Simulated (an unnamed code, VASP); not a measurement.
# SnSe2: VASP beside the unnamed code, part 2 of 2

Wanted: the spread between two codes on one cell, functional and k mesh. The cell is taken from a series of runs on this material, whose earlier steps may have relaxed, scaled, displaced or heated it; both programs get it as it stands.

VASP 6.6.1 and the unnamed code.

So far: Set-up; VASP: relaxation of cell and atoms, LDA.

### Step 3. The unnamed code: relaxation of cell and atoms, LDA

Level of this step: the unnamed code beside VASP: Kohn-Sham DFT, plane waves, LDA (unnamed code).

The unnamed code runs on its PAW soft_1 files.

The same cell, functional (in two slightly different forms), mesh and smearing now go to the unnamed code.

input.yaml

```yaml
crystal:
  lattice:
    - [3.806770231, 0.0, 0.0]
    - [-1.9033851155, 3.2967597264, 0.0]
    - [0.0, 0.0, 5.8970513328]
  atoms:
    - { symbol: Sn, position: [0.0, 0.0, 0.0] }
    - { symbol: Se, position: [0.3333333333, 0.6666666667, 0.266744277] }
    - { symbol: Se, position: [0.6666666667, 0.3333333333, 0.733255723] }
kpoints:
  mp_grid: { grid: [6, 6, 4] }
hamiltonian:
  xc: lda
  pseudopotentials: { kind: paw, paw: { folder: soft_1 }, xc_functional: pbe }
scf:
  occupations: { method: gaussian, width: 0.02 }
output:
  forces: true
  stress: true
  eigenvalues: true
  write_density: true
  write_potential: true
  elf: true
  volumetric_format: npy
basis:
  ecutwfc: 260.0
relax:
  adjacent_minimum: "off"
  f_tol: 0.005
  max_steps: 80
  cell: { stress_tol: 0.05 }
```

Started as:

```sh
> dft run input.yaml --threads 8 --pin off --max-ram 15360MiB --backend cpu --events-out ev --progress --plain --runs-dir out
```

Numbers of over 12 decimals in the logs are rounded to 6 here.

What it wrote:

```text
Warning: basis.ecutwfc = 260 eV is below the records' recommended 420 eV, and the density's cutoff is lower with it unless basis.ecutrho_ratio is high enough to keep the records' density cutoff: compare with a run at a higher cutoff
Engine: dft, aarch64-unknown-linux-gnu
Pseudopotentials: kind: paw
Pseudopotential: Sn, paw, valence charge 14, recommended cutoff 420 eV (normal), soft_1/Sn.paw
Pseudopotential: Se, paw, valence charge 16, recommended cutoff 420 eV (normal), soft_1/Se.paw
Functional definition: SPW92
  exchange = slater_x
  correlation = pw_c
Crystal: 3 atoms, lattice volume = 74.008 Å³
Basis set: ecut = 260 eV, 687 PW (Γ)
Bands: 28, of which v1, the nominal top of the filled ones, is band 23 counted from 1 (22 counted from 0)
Symmetry: 12 space group operations
Space group: P-3m1 (ITA 164), of the structure as read, at distance tolerance 4.2e-5 Å
k-points: 24 of 144
Non-local potential: Sn, projectors of the file, l = 0: 2, l = 1: 2, l = 2: 2, l = 3: 1
Non-local potential: Se, projectors of the file, l = 0: 2, l = 1: 2, l = 2: 3, l = 3: 1
PAW form: soft (Blöchl's): semilocal exchange-correlation on the pseudo side does not see the compensation charge
PAW frozen core: Sn, regenerated for the run's functional, and the local potential with it (the file was generated under x = pbe(κ = 0.804, μ = 0.219515), c = pbe(β = 0.066725))
PAW frozen core: Se, regenerated for the run's functional, and the local potential with it (the file was generated under x = pbe(κ = 0.804, μ = 0.219515), c = pbe(β = 0.066725))
PAW one-centre angular grid: Sn, 590 points (default); XC on 64 Gauss nodes
PAW one-centre angular grid: Se, 590 points (default); XC on 64 Gauss nodes
Initial density: superposition of atomic densities (chi_scale 0.1, normalization cell, long waves kept (reshape's long-wave potential 0.07 eV rms))
Initial wavefunctions: pseudopotential atomic-orbital guess
Functional: x = slater, c = lda
SCF iter   1: F=—  HF=-16646.805224 eV  |F-HF|=—  |Δ(HF+E_count)|=         —  Δρ=2.93e-2  dr2=1.52e0  ethr=3.10e-3  ⟨swp⟩=6.5  Hψ=2818  notcnv=0
preconditioner: auto → Resta (q_TF=auto, 2.520 Å⁻¹)  ε∞=4.0  [insulator: Δε(μ)=0.299 eV  Ē_g=9.927 eV  σ=0.020 eV  W_gap=1.00  n_scr=22 (ndim 8)  ℏωp=17.3 eV  f_vac=0.028  D(μ)=0.00/eV (n_scr^D=0)  ε∞_Penn≈4.0]
SCF iter   2: F=—  HF=-16646.414828 eV  |F-HF|=—  |Δ(HF+E_count)|=   3.90e-1  Δρ=1.43e-2  dr2=2.16e-1  ethr=3.10e-3  ⟨swp⟩=2.0  Hψ=1007  notcnv=0  defer=24
SCF iter   3: F=—  HF=-16646.354741 eV  |F-HF|=—  |Δ(HF+E_count)|=   6.01e-2  Δρ=4.93e-3  dr2=1.77e-2  ethr=4.69e-4  ⟨swp⟩=2.0  Hψ=860  notcnv=0  defer=24
SCF iter   4: F=—  HF=-16646.349804 eV  |F-HF|=—  |Δ(HF+E_count)|=   4.94e-3  Δρ=9.38e-4  dr2=8.82e-4  ethr=3.85e-5  ⟨swp⟩=3.1  Hψ=1294  notcnv=0  defer=24
SCF iter   5: F=—  HF=-16646.349727 eV  |F-HF|=—  |Δ(HF+E_count)|=   7.77e-5  Δρ=3.61e-4  dr2=9.28e-5  ethr=1.92e-6  ⟨swp⟩=3.0  Hψ=1130  notcnv=0  defer=24
SCF iter   6: F=—  HF=-16646.349763 eV  |F-HF|=—  |Δ(HF+E_count)|=   3.61e-5  Δρ=5.99e-5  dr2=3.16e-6  ethr=2.02e-7  ⟨swp⟩=2.2  Hψ=789  notcnv=0  defer=24
SCF iter   7: F=—  HF=-16646.349764 eV  |F-HF|=—  |Δ(HF+E_count)|=   1.58e-6  Δρ=1.91e-5  dr2=2.62e-7  ethr=6.87e-9  ⟨swp⟩=2.0  Hψ=944  notcnv=0  defer=24
SCF iter   8: F=-16646.349764 eV  HF=-16646.349764 eV  |F-HF|=1.22e-9  |Δ(HF+E_count)|=   1.83e-7  Δρ=3.21e-6  dr2=1.29e-8  ethr=2.17e-10  ⟨swp⟩=13.5  Hψ=4721  notcnv=0
SCF 1 converged in 8 iterations: F = -16646.349764 eV  dr2 = 1.29e-8
  greatest PAW one-centre occupation: 0.999 electrons in one spin orbital (limit 2), on the Se atom at site 2 (counted from 0), in its partial waves of l = 2
relax step   1: F+E_penalty+E_count = -16646.34976446 eV  Δ(F+E_penalty+E_count) = +0.000e0 eV  max|allowed force component| = 3.088e-4 eV/Å  Δτ_max = 0.0000 Å  P = -0.018 GPa  Ω = 74.008 Å³  (8 SCF iters, dr2 threshold 1.00e-7 eV, accepted)
Initial density: handed on by an earlier stage of this run
Initial wavefunctions: pseudopotential atomic-orbital guess (no wavefunctions were taken with the density)
iter 1 solved again at ethr=9.57e-8 eV; its pass at ethr=3.10e-3 eV (dr2=4.40e-5 eV) is discarded
SCF iter   1: F=—  HF=-16646.349761 eV  |F-HF|=—  |Δ(HF+E_count)|=         —  Δρ=3.29e-6  dr2=1.23e-8  ethr=9.57e-8  ⟨swp⟩=3.1  Hψ=4517  notcnv=0
eigensolver tolerance schedule: the retry pair's looser diagonalisation over-reported the residual by 3572.53 of it (diagonalisation noise at 0.12 of the residual, at the tolerance the schedule requests for it); recorded, not acted on — ethr = c·dr2/N_el stays at c = 1.0e-1
preconditioner: auto → Resta (q_TF=auto, 2.520 Å⁻¹)  ε∞=2.9  [insulator: Δε(μ)=0.494 eV  Ē_g=16.132 eV  σ=0.020 eV  W_gap=1.00  n_scr=22 (ndim 8)  ℏωp=22.0 eV  f_vac=0.045  D(μ)=0.00/eV (n_scr^D=0)  ε∞_Penn≈2.9]
SCF iter   2: F=—  HF=-16646.349764 eV  |F-HF|=—  |Δ(HF+E_count)|=   3.52e-6  Δρ=1.96e-6  dr2=5.08e-9  ethr=2.68e-11  ⟨swp⟩=2.7  Hψ=1264  notcnv=0
SCF iter   3: F=—  HF=-16646.349764 eV  |F-HF|=—  |Δ(HF+E_count)|=   2.35e-9  Δρ=6.37e-7  dr2=4.61e-10  ethr=1.10e-11  ⟨swp⟩=2.0  Hψ=813  notcnv=0
SCF iter   4: F=—  HF=-16646.349764 eV  |F-HF|=—  |Δ(HF+E_count)|=  6.91e-11  Δρ=1.93e-7  dr2=3.95e-11  ethr=1.00e-12  ⟨swp⟩=2.5  Hψ=1192  notcnv=0
SCF iter   5: F=-16646.349764 eV  HF=-16646.349764 eV  |F-HF|=3.64e-12  |Δ(HF+E_count)|=  1.46e-11  Δρ=7.36e-8  dr2=7.09e-12  ethr=1.00e-12  ⟨swp⟩=5.1  Hψ=2756  notcnv=0
SCF 2 converged in 5 iterations: F = -16646.349764 eV  dr2 = 7.09e-12
relax step   2: F+E_penalty+E_count = -16646.34976446 eV  Δ(F+E_penalty+E_count) = -3.009e-9 eV  max|allowed force component| = 3.136e-4 eV/Å  Δτ_max = 0.0000 Å  P = -0.018 GPa  Ω = 74.008 Å³  stress off target by 2.49e-2 GPa  SCF on the basis re-selected at this cell (its energy is not comparable with the rows above)  (5 SCF iters)
basis re-selected at this cell: Δ(F+E_penalty+E_count) = -3.009e-9 eV, ΔP = +0.000 GPa vs the last step (what re-selecting the basis moved, of the pressure what is left beyond the Pulay correction that the steps carried, after the strain that the cell walked since its last selection, with what the two solves' SCF thresholds leave and, on support functions, any second-order correction that the steps lacked; it is no m [...]
SCF converged after 5 iterations
Free energy (F): -16646.349764 eV
Harris-Foulkes:  -16646.349764 eV  (|F-HF|=3.64e-12)
Internal energy: -16646.349764 eV  (E = F + TS)
E sigma→0 (E₀):  -16646.349764 eV
Fermi energy:    8.601375 eV
--- Per-component energies (eV) ---
  E_band       = -870.793867
  E_kinetic    = 394.633726
  E_local      = -6383.589308  (includes V_loc(G=0)·N_el)
  E_nonlocal   = -536.664620
  E_hartree    = 3333.856644
  E_xc         = -294.840674
  E_vxc        = -262.734484  (∫ρ·V_xc dr)
  E_paw        = -8333.640631  (= ΣΔE_a)
  E_vpaw       = -750.108808  (= ΣTr[D̂ρ^β])
  E_aug_tail   = -0.043672  (compensation charges beyond the density's cutoff)
  E_ewald      = -4830.920840
  E_core_change = 4.859611  (= ΣΔE_core)
  E_smearing   = -0.000000  (= −TS)
  E_closure    = -0.000000  (closes the sum)
  Σ components = -16646.349764   (vs F -16646.349764, Δ=0.00e0)
--- Forces (eV/Å), atoms counted from 1 ---
  atom   1  Sn     0.00000000     0.00000000     0.00000000
  atom   2  Se     0.00000000     0.00000000    -0.00031359
  atom   3  Se    -0.00000000    -0.00000000     0.00031359
  max |Σ_I F_I| component: 1.05e-30 eV/Å
--- Stress (GPa, compression-positive) ---
       -0.014908       0.000000       0.000000
        0.000000      -0.014908       0.000000
        0.000000       0.000000      -0.024894
  P = ⅓ Tr σ = -0.0182 GPa (-0.182 kbar)
--- Band table (eV; the first three rows and the last of 24) ---
  k-point 0: bands = [... 19 lower, 7.6062, 7.7736, 7.7736, 8.3315, 8.9654, 11.1614, 12.8608, 12.8608, ... 1 higher]
  k-point 1: bands = [... 19 lower, 7.4823, 7.4823, 7.9532, 7.9532, 10.0954, 11.1624, 12.6322, 12.6322, ... 1 higher]
  k-point 2: bands = [... 19 lower, 7.4194, 7.4194, 8.0751, 8.0751, 10.7855, 11.0217, 12.4215, 12.4215, ... 1 higher]
  k-point 23: bands = [... 19 lower, 3.8250, 4.3096, 8.0041, 8.0041, 10.6445, 12.5046, 12.5046, 14.0284, ... 1 higher]
--- Relaxed structure (1 steps of the walk, 1 accepted, 1 SCFs on fresh bases) ---
  F+E_penalty+E_count = -16646.34976446 eV   max|allowed force component| = 3.136e-4 eV/Å   (the final SCF, on the basis selected at the relaxed cell)
  cell:  # Å, volume = 74.0080 Å³
    - [3.806770, 0.0, 0.0]
    - [-1.903385, 3.296760, 0.0]
    - [0.0, 0.0, 5.8970513328]
  atoms:
    - { symbol: Sn, position: [0.0, 0.0, 0.0] }
    - { symbol: Se, position: [0.333333, 0.666667, 0.266744] }
    - { symbol: Se, position: [0.666667, 0.333333, 0.733255723] }
```

Wall time 2.1 s (8 threads of Arm Neoverse N1, shared host); peak memory 0.34 GiB.

The column dr2 measures how far the density is from self-consistency, as an energy; F and HF (Harris–Foulkes) agree once it is small.

### Step 4. Comparison

Known differences besides the potentials themselves: the data sets hold 46 valence electrons in the unnamed code (on its PAW soft_1 files) and 26 in VASP; the cutoff is 260 eV in the unnamed code and 500 eV in VASP; VASP's log shows a relativistic correction to its local exchange, the unnamed code's none; the unnamed code adds a Pulay correction to the stress that steers its cell, VASP none; the unnamed code's log warns that its cutoff lies below the recommended one. Total energies have different zeros and are not compared.

Both answers:

```csv
quantity,unnamed code,VASP,difference
volume (Å³),74.01,74.01,+0.00 %
"edge a after relaxation, in the typed setting (Å)",3.807,3.806,+0.02 %
"edge c after relaxation, in the typed setting (Å)",5.897,5.900,-0.04 %
```

### Step 5. Results

| Quantity | Value |
| --- | --- |
| difference in edge c after relaxation, in the typed setting (relaxation of cell and atoms, LDA) | -0.042 % |

**Reading.** The difference in edge c after relaxation, in the typed setting is -0.042 % (relaxation of cell and atoms, LDA), within the 1.2 % picked in this series as the mark of a large difference, as far as the stopping tolerances let one tell. The data sets hold unlike numbers of valence electrons (46 in the unnamed code and 26 in VASP), so part of the differences may come from the potentials. Such differences can come from data sets, numerical settings and the points named under the comparisons, not from the functional's error against experiment.

[Lines on the potential files, build, host, timing and source positions are cut from VASP's logs without a mark.]

[Logs are printed without paths, hosts, clocks, repeated set-up lines and the standing remarks that a program may print on its own settings, such as how far it seeks lower states.]

[Hosts, paths, dates, database ids (printed as entryN), source tags and the programs' standing remarks are cut or masked in the printed files.]

[VASP runs that did not converge can be left out without a line of their own.]
